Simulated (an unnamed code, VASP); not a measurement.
# HfS2: VASP beside the unnamed code, part 2 of 2

Aim: how closely do two programs agree when they are given the same cell, functional and k mesh?

VASP 6.6.1 and the unnamed code.

So far: Set-up; VASP: single point, HSE06.

### Step 3. The unnamed code: single point, HSE06

Level of this step: the unnamed code beside VASP: Kohn-Sham DFT, plane waves, HSE06 (unnamed code).

The unnamed code runs on its default PAW (the set named soft_2) files.

The same cell, functional, mesh and smearing now go to the unnamed code, which takes its cutoff from its data sets.

File input.yaml:

```yaml
crystal:
  lattice:
    - [3.5653644711, 0.0, 0.0]
    - [-1.7826822356, 3.0876962057, 0.0]
    - [0.0, 0.0, 5.9319448761]
  atoms:
    - { symbol: Hf, position: [0.0, 0.0, 0.0] }
    - { symbol: S, position: [0.3333333333, 0.6666666667, 0.23604795] }
    - { symbol: S, position: [0.6666666667, 0.3333333333, 0.76395205] }
hamiltonian:
  xc: { exchange: pbe, correlation: pbe, exx: { coeff: 0.25, omega: 0.2 } }
  pseudopotentials: { kind: paw }
kpoints:
  mp_grid: { grid: [4, 4, 3] }
scf:
  occupations: { method: gaussian, width: 0.05 }
  n_extra_bands: 4
output:
  forces: true
  stress: true
  eigenvalues: true
  write_density: true
  write_potential: true
  elf: true
  volumetric_format: npy
```

Run with:

```
dft run input.yaml --threads 4 --pin off --max-ram 9216MiB --backend cpu --events-out ev --progress --plain --runs-dir out
```

Numbers of over 12 decimals in the logs are rounded to 6 here.

The program printed:

```text
Warning: output.stress: scf.convergence.dr2_threshold = 1e-7 eV (the SCF's general default) is looser than the 3e-10 eV advised for a printed stress (1e-10 eV for each atom of the cell: 3). What an SCF threshold leaves in a stress goes as its square root, and in the free energy as the threshold itself, and one threshold admits the most on a small cell: [figures from the program's tests cut] Set scf.convergence.dr2_threshold to 3e-10 eV or tighter. The threshold is an SCF's pass mark: one that does not reach it within its budget of iterations ends unconverged, or closes short of it on a stop that the run arms, and scf.convergence.dr2_threshold's page says what that costs each kind of run
Warning: output.stress: scf.exx.energy_threshold = 1e-6 eV is looser than the 3e-8 eV advised for a stress under a hybrid functional (1e-8 eV for each atom of the cell: 3). Every SCF of the exchange loop can meet its threshold on dr2 while the loop round them stops early: no threshold on dr2 bounds what that leaves in the stress. Set scf.exx.energy_threshold to 3e-8 eV or tighter. The threshold is the loop's pass mark: a loop that does not reach it within its budget of cycles ends unconverged, and scf.exx.energy_threshold's page has the law
scf.n_extra_bands = 4 over 19 filled bands (N_el = 38.0): the run solves 23 bands
Engine: dft, aarch64-unknown-linux-gnu
Pseudopotentials: kind: paw
Pseudopotential: Hf, paw, valence charge 26, recommended cutoff 420 eV (normal), Hf.paw
Pseudopotential: S, paw, valence charge 6, recommended cutoff 420 eV (normal), S.paw
Functional definition: unnamed
  parameter a_1 = 0.25
  parameter omega_1 = 0.2/angstrom
  exchange = pbe_x + (-a_1)*pbe_x_sr(omega_1) + a_1*exact_x_sr(omega_1)
  correlation = pbe_c
Crystal: 3 atoms, lattice volume = 65.303 Å³
Basis set: ecut = 420 eV, 1285 PW (Γ), exchange–correlation on 48×48×80 points (8 copies of the dense FFT grid, shifted against one another)
Bands: 23, of which v1, the nominal top of the filled ones, is band 19 counted from 1 (18 counted from 0)
Symmetry: 12 space group operations
Space group: P-3m1 (ITA 164), of the structure as read, at distance tolerance 4.0e-5 Å
k-points: 9 of 48
Non-local potential: Hf, projectors of the file, l = 0: 3, l = 1: 2, l = 2: 2, l = 3: 3
Non-local potential: S, projectors of the file, l = 0: 2, l = 1: 2, l = 2: 2
PAW form: soft (Blöchl's): semilocal exchange-correlation on the pseudo side does not see the compensation charge
PAW frozen core: Hf, regenerated for the run's functional, and the local potential with it (the file was generated under x = pbe(κ = 0.804, μ = 0.219515), c = pbe(β = 0.066725))
PAW frozen core: S, regenerated for the run's functional, and the local potential with it (the file was generated under x = pbe(κ = 0.804, μ = 0.219515), c = pbe(β = 0.066725))
PAW one-centre angular grid: Hf, 590 points (default); XC on 64 Gauss nodes
PAW one-centre angular grid: S, 110 points (default); XC on 64 Gauss nodes
Initial density: superposition of atomic densities (neutral atoms: chi_scale 0, normalization atom), corrected by the library's trained network
Initial wavefunctions: pseudopotential atomic-orbital guess
Functional: x = pbe(κ = 0.804, μ = 0.219515), c = pbe(β = 0.066725), warm-up for x = pbe(κ = 0.804, μ = 0.219515) + 0.25 (exact − pbe) at short range (hse, ω = 0.2 Å⁻¹), c = pbe(β = 0.066725)
SCF iter   1: F=—  HF=-17529.965600 eV  |F-HF|=—  |Δ(HF+E_count)|=         —  Δρ=1.87e-3  dr2=2.00e-3  ethr=1.77e-3  ⟨swp⟩=7.0  Hψ=857  notcnv=0
preconditioner: auto → none  [insulator: Δε(μ)=1.160 eV  Ē_g=11.859 eV  σ=0.050 eV  W_gap=1.00  n_scr=22 (ndim 8)  ℏωp=25.2 eV  f_vac=0.094  D(μ)=0.00/eV (n_scr^D=0)]
SCF iter   2: F=—  HF=-17529.964970 eV  |F-HF|=—  |Δ(HF+E_count)|=   6.30e-4  Δρ=9.17e-4  dr2=5.82e-4  ethr=5.26e-6  ⟨swp⟩=4.3  Hψ=682  notcnv=0  defer=2
SCF iter   3: F=—  HF=-17529.965080 eV  |F-HF|=—  |Δ(HF+E_count)|=   1.10e-4  Δρ=4.80e-4  dr2=2.57e-4  ethr=1.53e-6  ⟨swp⟩=4.1  Hψ=448  notcnv=0  defer=1
iter 4 solved again at ethr=5.96e-8 eV; its pass at ethr=6.76e-7 eV (dr2=2.27e-5 eV) is discarded
SCF iter   4: F=-17529.965175 eV  HF=-17529.965150 eV  |F-HF|=2.51e-5  |Δ(HF+E_count)|=   7.04e-5  Δρ=2.43e-4  dr2=2.35e-5  ethr=5.96e-8  ⟨swp⟩=2.6  Hψ=823  notcnv=0
SCF 1 stopped early in 4 iterations: F = -17529.965175 eV  dr2 = 2.35e-5
  greatest PAW one-centre occupation: 0.998 electrons in one spin orbital (limit 2), on the Hf atom at site 0 (counted from 0), in its partial waves of l = 0
Initial density: handed on by an earlier stage of this run
Initial wavefunctions: those handed on with the density
Functional: x = pbe(κ = 0.804, μ = 0.219515) + 0.25 (exact − pbe) at short range (hse, ω = 0.2 Å⁻¹), c = pbe(β = 0.066725)
Exchange kernel: α = 0.2500, screened, ω = 0.2000 Å⁻¹, Wigner–Seitz truncation, v(0) = 1096.5664 eV·Å³, q-mesh 4×4×3, nearest image of the exchange supercell L = 14.26 Å, pair-density grid 18×18×27, without the augmentation charges, whose exchange is taken in its separable form by FFT convolution over the k-point mesh (sized by the pseudopotential files, 24×24×40 at the most), smooth part of the exact exchange by density-matrix convolution
Frozen-core exchange: fock
[...]
SCF iter   5: F=—  HF=-17531.704523 eV  |F-HF|=—  |Δ(HF+E_count)|=   7.71e-4  Δρ=4.94e-4  dr2=1.41e-4  ethr=6.19e-7  ⟨swp⟩=4.0  Hψ=532  notcnv=0
SCF iter   6: F=—  HF=-17531.704340 eV  |F-HF|=—  |Δ(HF+E_count)|=   1.83e-4  Δρ=1.62e-4  dr2=3.24e-5  ethr=2.16e-7  ⟨swp⟩=4.0  Hψ=541  notcnv=0
SCF iter   7: F=—  HF=-17531.704561 eV  |F-HF|=—  |Δ(HF+E_count)|=   2.21e-4  Δρ=1.32e-4  dr2=1.89e-5  ethr=2.62e-8  ⟨swp⟩=4.9  Hψ=658  notcnv=0
SCF iter   8: F=-17531.704552 eV  HF=-17531.704552 eV  |F-HF|=3.18e-7  |Δ(HF+E_count)|=   8.39e-6  Δρ=1.97e-5  dr2=7.37e-7  ethr=2.62e-8  ⟨swp⟩=3.6  Hψ=517  notcnv=0
SCF 2 stopped early in 8 iterations: F = -17531.704552 eV  dr2 = 7.37e-7
  Residual-converged pass: ⟨swp⟩=4.0  Hψ=580  notcnv=0  max |occ|·‖R‖ = 6.5e-6 eV (tolerance 6.7e-6 eV)  dr2=7.38e-7  dr2_onsite=5.96e-8  max |Δocc| = 3.2e-183
  greatest PAW one-centre occupation: 1.002 electrons in one spin orbital (limit 2), on the Hf atom at site 0 (counted from 0), in its partial waves of l = 0
hybrid outer 1: dexx = +1.636e-2 eV, tail = 1.15e-3 eV
Exchange kernel: α = 0.2500, screened, ω = 0.2000 Å⁻¹, Wigner–Seitz truncation, v(0) = 1096.5664 eV·Å³, q-mesh 4×4×3, nearest image of the exchange supercell L = 14.26 Å, pair-density grid 18×18×27, without the augmentation charges, whose exchange is taken in its separable form by FFT convolution over the k-point mesh (sized by the pseudopotential files, 24×24×40 at the most), smooth part of the exact exchange by density-matrix convolution
Frozen-core exchange: fock
SCF iter   1: F=—  HF=-17531.704325 eV  |F-HF|=—  |Δ(HF+E_count)|=         —  Δρ=8.50e-5  dr2=6.12e-6  ethr=1.51e-5  ⟨swp⟩=2.2  Hψ=417  notcnv=0
preconditioner: auto → none  [insulator: Δε(μ)=2.015 eV  Ē_g=14.658 eV  σ=0.050 eV  W_gap=1.00  n_scr=22 (ndim 8)  ℏωp=25.2 eV  f_vac=0.094  D(μ)=0.00/eV (n_scr^D=0)]
SCF iter   2: F=—  HF=-17531.704325 eV  |F-HF|=—  |Δ(HF+E_count)|=   1.17e-7  Δρ=3.11e-5  dr2=5.88e-7  ethr=1.54e-8  ⟨swp⟩=3.9  Hψ=522  notcnv=0
SCF iter   3: F=—  HF=-17531.704326 eV  |F-HF|=—  |Δ(HF+E_count)|=   1.62e-6  Δρ=7.91e-6  dr2=5.63e-8  ethr=1.09e-9  ⟨swp⟩=4.1  Hψ=611  notcnv=0
SCF iter   4: F=—  HF=-17531.704326 eV  |F-HF|=—  |Δ(HF+E_count)|=   1.96e-8  Δρ=8.33e-7  dr2=3.25e-9  ethr=1.28e-10  ⟨swp⟩=3.2  Hψ=494  notcnv=0
SCF iter   5: F=-17531.704326 eV  HF=-17531.704326 eV  |F-HF|=1.76e-9  |Δ(HF+E_count)|=   3.03e-8  Δρ=1.34e-6  dr2=2.22e-9  ethr=1.10e-12 (applied; sched 1.00e-12)  ⟨swp⟩=5.0  Hψ=766  notcnv=0
SCF 3 converged in 5 iterations: F = -17531.704326 eV  dr2 = 2.22e-9
  Residual-converged pass: ⟨swp⟩=2.2  Hψ=375  notcnv=0  max |occ|·‖R‖ = 5.0e-7 eV (tolerance 5.4e-7 eV)  dr2=2.22e-9  dr2_onsite=1.17e-10  max |Δocc| = 7.6e-185
hybrid outer 2: dexx = +1.857e-6 eV, tail = 8.38e-8 eV, Δε = 7.25e-3 eV (about 2.49e-4 eV left of the loop's levels), ΔF = 1.50e-2 eV/Å (tail 2.40e-3)
Exchange kernel: α = 0.2500, screened, ω = 0.2000 Å⁻¹, Wigner–Seitz truncation, v(0) = 1096.5664 eV·Å³, q-mesh 4×4×3, nearest image of the exchange supercell L = 14.26 Å, pair-density grid 18×18×27, without the augmentation charges, whose exchange is taken in its separable form by FFT convolution over the k-point mesh (sized by the pseudopotential files, 24×24×40 at the most), smooth part of the exact exchange by density-matrix convolution
Frozen-core exchange: fock
SCF iter   1: F=—  HF=-17531.704326 eV  |F-HF|=—  |Δ(HF+E_count)|=         —  Δρ=3.58e-6  dr2=1.25e-8  ethr=1.10e-9  ⟨swp⟩=6.8  Hψ=530  notcnv=0
preconditioner: auto → none  [insulator: Δε(μ)=2.016 eV  Ē_g=14.658 eV  σ=0.050 eV  W_gap=1.00  n_scr=22 (ndim 8)  ℏωp=25.2 eV  f_vac=0.094  D(μ)=0.00/eV (n_scr^D=0)]
SCF iter   2: F=-17531.704326 eV  HF=-17531.704326 eV  |F-HF|=1.05e-9  |Δ(HF+E_count)|=   2.29e-9  Δρ=8.81e-7  dr2=1.48e-9  ethr=2.95e-11  ⟨swp⟩=3.0  Hψ=468  notcnv=0
SCF 4 converged in 2 iterations: F = -17531.704326 eV  dr2 = 1.48e-9
  Residual-converged pass: ⟨swp⟩=3.4  Hψ=572  notcnv=0  max |occ|·‖R‖ = 8.2e-7 eV (tolerance 8.4e-7 eV)  dr2=1.45e-9  dr2_onsite=1.12e-10  max |Δocc| = 9.1e-187
hybrid outer 3: dexx = +1.618e-9 eV, tail = 3.44e-9 eV, Δε = 1.24e-4 eV (about 3.66e-5 eV left of the loop's levels), ΔF = 1.27e-4 eV/Å (tail 5.77e-4)
hybrid SCF converged: 3 outer / 15 inner (+4 warm-up), last move |dexx| = 1.62e-9 eV, tail = 3.44e-9 eV
Stability not checked: this state was not tested for a lower state beside it, because the functional holds exact exchange (a hybrid, or Hartree-Fock), whose exchange loop this test does not read (fock_operator; see scf.lower_state_search)
Free energy (F): -17531.704326 eV
Frozen-core exchange: fock
Harris-Foulkes:  -17531.704326 eV  (|F-HF|=1.05e-9)
Internal energy: -17531.704326 eV  (E = F + TS)
E sigma→0 (E₀):  -17531.704326 eV
Fermi energy:    9.770295 eV
--- Per-component energies (eV) ---
  E_band       = -286.274841
  E_kinetic    = 635.145047
  E_local      = -8335.447235  (includes V_loc(G=0)·N_el)
  E_nonlocal   = -1201.498604
  E_hartree    = 3855.888982
  E_xc         = -393.039926
  E_vxc        = -351.201727  (∫ρ·V_xc dr)
  E_exx        = -138.763939  (= α·E_x^exact, valence–valence)
  E_paw        = -8079.537829  (= ΣΔE_a)
  E_vpaw       = 1532.476052  (= ΣTr[D̂ρ^β])
  E_aug_tail   = 0.000002  (compensation charges beyond the density's cutoff)
  E_ewald      = -3875.416770
  E_core_change = 0.965945  (= ΣΔE_core)
  E_smearing   = -0.000000  (= −TS)
  E_closure    = 0.000002  (closes the sum)
  Σ components = -17531.704326   (vs F -17531.704326, Δ=-3.64e-12)
--- Forces (eV/Å), atoms counted from 1 ---
  atom   1  Hf     0.00000000     0.00000000     0.00000000
  atom   2  S      0.00000000    -0.00000000     0.89204174
  atom   3  S     -0.00000000     0.00000000    -0.89204174
  max |Σ_I F_I| component: 1.11e-16 eV/Å
--- Stress (GPa, compression-positive) ---
        8.960510       0.000000      -0.000000
        0.000000       8.960510       0.000000
        0.000000       0.000000       7.400685
  P = ⅓ Tr σ = 8.4406 GPa (84.406 kbar)
--- Band table (eV; the first three rows and the last of 9) ---
  k-point 0: bands = [... 15 lower, 5.4712, 8.6994, 8.7631, 8.7631, 11.7380, 11.7380, 12.5829, 15.7062]
  k-point 1: bands = [... 15 lower, 5.4943, 7.3826, 8.6827, 8.6827, 11.7085, 11.7085, 12.9241, 15.9123]
  k-point 2: bands = [... 15 lower, 5.7740, 5.8075, 7.6452, 8.3563, 11.3620, 13.2305, 13.5237, 15.5518]
  k-point 8: bands = [... 15 lower, 5.5626, 6.1663, 6.4469, 7.3296, 12.3787, 12.8449, 14.1825, 15.4868]
```

Wall time 9.6 s (4 threads of Arm Neoverse V1, shared host); peak memory 0.76 GiB.

The column dr2 measures how far the density is from self-consistency, as an energy; F and HF (Harris–Foulkes) agree once it is small.

The run ends at a pressure of 8.44 GPa, with forces up to 0.89 eV/Å.

### Step 4. Differences

Known differences besides the PAW data sets themselves: exact exchange at q = 0 is treated differently, which shows on coarse meshes; VASP keeps PBE cores, the unnamed code makes them for the functional; the data sets hold 38 valence electrons in the unnamed code (default PAW (the set named soft_2) files) and 24 in VASP; the cutoff is 420 eV in the unnamed code and 340 eV in VASP; VASP takes a coarser grid for exact exchange (PRECFOCK = Fast). Total energies have different zeros and are not compared.

The two programs side by side:

```csv
quantity,unnamed code,VASP,difference
gap on the k mesh (eV),2.016,2.001,+0.015
```

Forces (eV/Å; atoms numbered as in POSCAR):

```
atom       unnamed x, y, z          VASP x, y, z
 Hf1   0.000, 0.000, 0.000   0.000, 0.000, 0.000
  S2   0.000, 0.000, 0.892   0.000, 0.000, 0.809
  S3  0.000, 0.000, -0.892  0.000, 0.000, -0.809
```

The forces differ by 39 meV/Å r.m.s., which is 10.2 % of the r.m.s. force of 0.38 eV/Å (both taken over all components).

### Step 5. What moves the difference

The difference is large enough to ask for its cause, so further runs change the set-up of one program at a time, as the table lists.

```csv
run,r.m.s. force difference (% of the r.m.s. force)
as above,10
"cores kept as stored, as VASP does",9.4
The unnamed code's larger PAW set (cutoff 620 eV),11
norm-conserving potentials (cutoff 789 eV),16
```

Wall times of the further runs, in the table's order: the unnamed code 8.5 s, the unnamed code 21 s and the unnamed code 9.7 s, on 4 threads of Arm Neoverse V1, shared host.

### Step 6. Results

| Quantity | Value |
| --- | --- |
| r.m.s. force difference (single point, HSE06) | 10 % of the r.m.s. force |

**Reading.** The r.m.s. force difference is 10 % of the r.m.s. force (single point, HSE06), beyond the 3 % picked in this series as the mark of a large difference. For single point, HSE06: no further run halves the r.m.s. force difference; only the unnamed code's side was varied. Differences of this kind measure data sets and numerical settings, not the functional's error against experiment.

[Lines on the potential files, build, host, timing and source positions are cut from VASP's logs without a mark.]

[Logs are printed without paths, hosts, clocks, repeated set-up lines and the standing remarks that a program may print on its own settings, such as how far it seeks lower states.]

[Hosts, paths, dates, database ids (printed as entryN), source tags and the programs' standing remarks are cut or masked in the printed files.]
